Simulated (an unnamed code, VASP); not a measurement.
**Cross-check of SnSb between VASP and the unnamed code**

Aim: how closely do two programs agree when they are given the same cell, functional and k mesh? The cell is taken from a series of runs on this material, whose earlier steps may have relaxed, scaled, displaced or heated it; both programs get it as it stands.

Main program and level: unnamed code; plane waves, with VASP 6.6.1 beside it; BLYP with D3(BJ).

### Step 1. The structure

The structure is cubic, space group Fm-3m (No. 225). Conventional cell: a = 6.130 Å, b = 6.130 Å, c = 6.130 Å, α = 90.00°, β = 90.00°, γ = 90.00°. Nearest to Sn lie 6 Sb at 3.06 Å. Sb has 6 Sn at 3.06 Å nearest. Farther neighbours are not listed.

Coordinates:

```xyz
2
Lattice="0.0000 3.0650 3.0650 3.0650 0.0000 3.0650 3.0650 3.0650 0.0000" Properties=species:S:1:pos:R:3 pbc="T T T"
Sn    0.0000    0.0000    0.0000
Sb    3.0650    3.0650    3.0650
```

### Step 2. VASP: relaxation of cell and atoms, BLYP with D3(BJ)

The relaxed volume is the usual yardstick between codes: in a stiff, nearly cubic crystal its relative difference is about their pressure difference at one cell divided by the bulk modulus.

Lines of VASP's logs that name or quote its potential files are left out.

Input file INCAR:

```
SYSTEM = SnSb
PREC = Accurate
ENCUT = 500
EDIFF = 1E-07
NELM = 120
ISMEAR = 0
SIGMA = 0.1
LREAL = .FALSE.
ALGO = Normal
GGA = B5
ALDAX = 1
AGGAX = 1
AGGAC = 1
ALDAC = 0
IVDW = 12
VDW_S6 = 1
VDW_S8 = 2.6996
VDW_A1 = 0.4298
VDW_A2 = 4.2359
NBANDS = 15
LORBIT = 11
LWAVE = .FALSE.
LCHARG = .FALSE.
ISIF = 3
IBRION = 2
NSW = 80
EDIFFG = -0.005
LASPH = .TRUE.
GGA_COMPAT = .FALSE.
NELMIN = 4
```

Input file POSCAR:

```
SnSb
1.0
    0.0000000000      3.0650000000      3.0650000000
    3.0650000000      0.0000000000      3.0650000000
    3.0650000000      3.0650000000      0.0000000000
Sn Sb
1 1
Direct
    0.0000000000      0.0000000000      0.0000000000
    0.5000000000      0.5000000000      0.5000000000
```

Input file KPOINTS:

```
Automatic mesh
0
Gamma
10 10 10
0 0 0
```

Potentials, in the order of the species: Sn_d and Sb (PBE family, release 64).

Run with:

```console
$ mpirun -np 1 vasp_std
```

Numbers of over 12 decimals in the logs are rounded to 6 here.

The log of the run:

```text
[banner, memory and clock lines left out]
running    1 mpi-ranks, on    1 nodes
 distrk:  each k-point on    1 cores,    1 groups
 distr:  one band on    1 cores,    1 groups

 POSCAR found type information on POSCAR SnSb
 POSCAR found :  2 types and       2 ions
|                                                                             |
|               ----> ADVICE to this user running VASP <----                  |
|                                                                             |
|     You enforced a specific xc type in the INCAR file but a different       |
|     [... a line on the potential file left out ...]
|     I HOPE YOU KNOW WHAT YOU ARE DOING!                                     |
|                                                                             |

 LDA part: xc-table for (Slater(with rela. corr.)+VWN5), standard interpolation
 POSCAR, INCAR and KPOINTS ok, starting setup
 FFT: planning ... GRIDC
 FFT: planning ... GRID_SOFT
 FFT: planning ... GRID
 WAVECAR not read
 entering main loop
       N       E                     dE             d eps       ncg     rms          rms(c)
DAV:   1     0.114491793364E+03    0.11449E+03   -0.86030E+03  1417   0.138E+03
DAV:   2     0.224147141629E+01   -0.11225E+03   -0.10998E+03  1592   0.345E+02
DAV:   3    -0.615759534310E+01   -0.83991E+01   -0.83306E+01  1774   0.853E+01
DAV:   4    -0.636601689728E+01   -0.20842E+00   -0.20839E+00  1641   0.149E+01
DAV:   5    -0.637504961952E+01   -0.90327E-02   -0.90325E-02  2143   0.287E+00    0.256E+00
DAV:   6    -0.635242457514E+01    0.22625E-01   -0.75301E-02  1875   0.313E+00    0.149E+00
DAV:   7    -0.635709477901E+01   -0.46702E-02   -0.19246E-02  1844   0.130E+00    0.559E-01
DAV:   8    -0.635868791089E+01   -0.15931E-02   -0.22046E-03  1571   0.404E-01    0.762E-02
DAV:   9    -0.635874768735E+01   -0.59776E-04   -0.13469E-04  1865   0.830E-02    0.415E-02
DAV:  10    -0.635877261980E+01   -0.24932E-04   -0.46415E-05  1571   0.546E-02    0.110E-02
DAV:  11    -0.635877312821E+01   -0.50841E-06   -0.22411E-06  1871   0.869E-03    0.306E-03
DAV:  12    -0.635877276534E+01    0.36287E-06   -0.46737E-07  1655   0.743E-03    0.148E-03
DAV:  13    -0.635877287778E+01   -0.11244E-06   -0.93833E-09  1097   0.764E-04    0.753E-04
DAV:  14    -0.635877298957E+01   -0.11179E-06   -0.64446E-09   964   0.860E-04    0.123E-04
DAV:  15    -0.635877299233E+01   -0.27649E-08   -0.89876E-10   873   0.309E-04
   1 F= -.83982359E+01 E0= -.83945386E+01  d E =-.839824E+01
 curvature:   0.00 expect dE= 0.000E+00 dE for cont linesearch  0.000E+00
 trial: gam= 0.00000 g(F)=  0.167E-62 g(S)=  0.366E-03 ort = 0.000E+00 (trialstep = 0.100E+01)
 search vector abs. value=  0.366E-03
 bond charge predicted
       N       E                     dE             d eps       ncg     rms          rms(c)
DAV:   1    -0.637384254143E+01   -0.15070E-01   -0.91155E-02  1718   0.488E+00    0.349E-01
DAV:   2    -0.637052557970E+01    0.33170E-02   -0.56322E-03  1760   0.128E+00    0.157E-01
DAV:   3    -0.636971135164E+01    0.81423E-03   -0.22771E-03  1791   0.747E-01    0.222E-02
DAV:   4    -0.636968498457E+01    0.26367E-04   -0.78776E-05  1515   0.955E-02    0.115E-02
DAV:   5    -0.636967094217E+01    0.14042E-04   -0.67825E-06  2101   0.242E-02    0.376E-03
DAV:   6    -0.636966942038E+01    0.15218E-05   -0.12175E-06  1760   0.176E-02    0.135E-03
DAV:   7    -0.636966950494E+01   -0.84562E-07   -0.10454E-07   908   0.435E-03
   2 F= -.83983406E+01 E0= -.83946513E+01  d E =-.104700E-03
 trial-energy change:   -0.000105  1 .order   -0.000099   -0.000366    0.000169
 step:   0.6985(harm=  0.6848)  dis= 0.00000  next Energy=    -8.398366 (dE=-0.130E-03)
 bond charge predicted
       N       E                     dE             d eps       ncg     rms          rms(c)
DAV:   1    -0.636682595356E+01    0.28435E-02   -0.82174E-03  1718   0.145E+00    0.105E-01
DAV:   2    -0.636651986356E+01    0.30609E-03   -0.51566E-04  1746   0.389E-01    0.472E-02
DAV:   3    -0.636644671032E+01    0.73153E-04   -0.20436E-04  1798   0.224E-01    0.675E-03
DAV:   4    -0.636644611623E+01    0.59409E-06   -0.71148E-06  1480   0.284E-02    0.349E-03
DAV:   5    -0.636644639655E+01   -0.28032E-06   -0.62122E-07  2058   0.734E-03    0.112E-03
DAV:   6    -0.636644665182E+01   -0.25527E-06   -0.97169E-08   894   0.506E-03    0.387E-04
DAV:   7    -0.636644663306E+01    0.18766E-07   -0.13869E-08   782   0.131E-03
   3 F= -.83983644E+01 E0= -.83946727E+01  d E =-.128504E-03
 curvature:  -0.34 expect dE=-0.107E-08 dE for cont linesearch -0.107E-08
 trial: gam= 0.00000 g(F)=  0.133E-61 g(S)=  0.313E-08 ort =-0.107E-05 (trialstep = 0.940E+00)
 search vector abs. value=  0.323E-08
 reached required accuracy - stopping structural energy minimisation
```

Hardware: 1 MPI rank of Intel Xeon Platinum 8259CL at 2.50GHz (Skylake/Cascade Lake), shared host.

OUTCAR, selected parts (step 2):

```text
ion  position               nearest neighbor table
   1  0.000  0.000  0.000-   2 3.06   2 3.06   2 3.06   2 3.06   2 3.06   2 3.06
   2  0.500  0.500  0.500-   1 3.06   1 3.06   1 3.06   1 3.06   1 3.06   1 3.06

  LATTYP: Found a face centered cubic cell.
 ALAT       =     6.1300000000

 Subroutine GETGRP returns: Found 48 space group operations
 (whereof 48 operations were pure point group operations)

The static configuration has the point symmetry O_h .

 Found     47 irreducible k-points:

   k-points           NKPTS =     47   k-points in BZ     NKDIM =     47   number of bands    NBANDS=     15

   dimension x,y,z NGX =    32 NGY =   32 NGZ =   32
   dimension x,y,z NGXF=    64 NGYF=   64 NGZF=   64

   ENCUT  =  500.0 eV  36.75 Ry    6.06 a.u.   7.90  7.90  7.90*2*pi/ulx,y,z

   NELECT =      19.0000    total number of electrons

 k-points in reciprocal lattice and weights: Automatic mesh
   0.00000000  0.00000000  0.00000000       0.001
   0.10000000  0.00000000  0.00000000       0.008
   0.20000000  0.00000000  0.00000000       0.008
   0.30000000  0.00000000  0.00000000       0.008
   0.40000000  0.00000000  0.00000000       0.008
   0.50000000  0.00000000  0.00000000       0.004
   0.10000000  0.10000000  0.00000000       0.006
   0.20000000  0.10000000  0.00000000       0.024
   0.30000000  0.10000000  0.00000000       0.024
[...]
-0.30000000  0.40000000  0.20000000       0.024
  -0.30000000  0.50000000  0.20000000       0.012

 Edisp (eV)   -2.02867

 average (electrostatic) potential at core
       1 -99.5660       2 -85.1002

 E-fermi :   7.6991

 k-point     1 :       0.0000    0.0000    0.0000
  band No.  band energies     occupation
    ...
      6      -3.9666      2.00000
      7       5.1279      2.00000
      8       6.9003      2.00000
      9       6.9003      2.00000
     10       6.9003      2.00000
     11      12.2258      0.00000
     12      12.2258      0.00000
     13      12.2258      0.00000
     14      13.3975      0.00000
     15      13.3975      0.00000

 k-point     2 :       0.1000    0.0000    0.0000
  band No.  band energies     occupation
    ...
      6      -3.8554      2.00000
      7       4.3250      2.00000
      8       6.9206      2.00000
      9       6.9206      2.00000
     10       7.4798      1.99808
     11      11.6994      0.00000
     12      11.6994      0.00000
     13      11.8493      0.00000
     14      13.2996      0.00000
     15      13.6139      0.00000

 k-point     3 :       0.2000    0.0000    0.0000
  band No.  band energies     occupation
    ...
      5     -13.6666      2.00000
      6      -3.5250      2.00000
      7       2.9576      2.00000
      8       6.9957      2.00000
      9       6.9957      2.00000
     10       8.1809      0.00000
     11      10.7159      0.00000
     12      10.7159      0.00000
     13      11.0926      0.00000
     14      13.5463      0.00000
    ...

 Edisp (eV)   -2.03192

  Total      -0.00021    -0.00021    -0.00021    -0.00000    -0.00000     0.00000
  in kB      -0.00576    -0.00576    -0.00576    -0.00000    -0.00000     0.00000
  external pressure =       -0.01 kB  Pullay stress =        0.00 kB

  energy-cutoff  :      500.00
  volume of cell :       57.79
      direct lattice vectors                 reciprocal lattice vectors
     0.000000000  3.068675014  3.068675014    -0.162936772  0.162936772  0.162936772
     3.068675014 -0.000000000  3.068675014     0.162936772 -0.162936772  0.162936772
     3.068675014  3.068675014 -0.000000000     0.162936772  0.162936772 -0.162936772

 POSITION                                       TOTAL-FORCE (eV/Angst)
 -----------------------------------------------------------------------------------
      0.00000      0.00000      0.00000         0.000000     -0.000000     -0.000000
      3.06868      3.06868      3.06868        -0.000000      0.000000      0.000000
 -----------------------------------------------------------------------------------
    total drift:                                0.000000     -0.000000     -0.000000

  FREE ENERGIE OF THE ION-ELECTRON SYSTEM (eV)
  ---------------------------------------------------
  free  energy   TOTEN  =        -8.3983644362 eV

  energy  without entropy=       -8.3909810594  energy(sigma->0) =       -8.39467275

 reached required accuracy - stopping structural energy minimisation

 total charge
# of ion       s       p       d       tot
------------------------------------------
    1        1.253   0.979   9.989  12.222
    2        1.204   1.232   0.029   2.465
--------------------------------------------------
tot          2.457   2.211  10.018  14.687

[... 3 further parts left out ...]
```

(Part 1 of 2 ends here.)

[Lines on the potential files, build, host, timing and source positions are cut from VASP's logs without a mark.]

[Logs are printed without paths, hosts, clocks, repeated set-up lines and the standing remarks that a program may print on its own settings, such as how far it seeks lower states.]

[Hosts, paths, dates, database ids (printed as entryN), source tags and the programs' standing remarks are cut or masked in the printed files.]

[VASP runs that did not converge can be left out without a line of their own.]
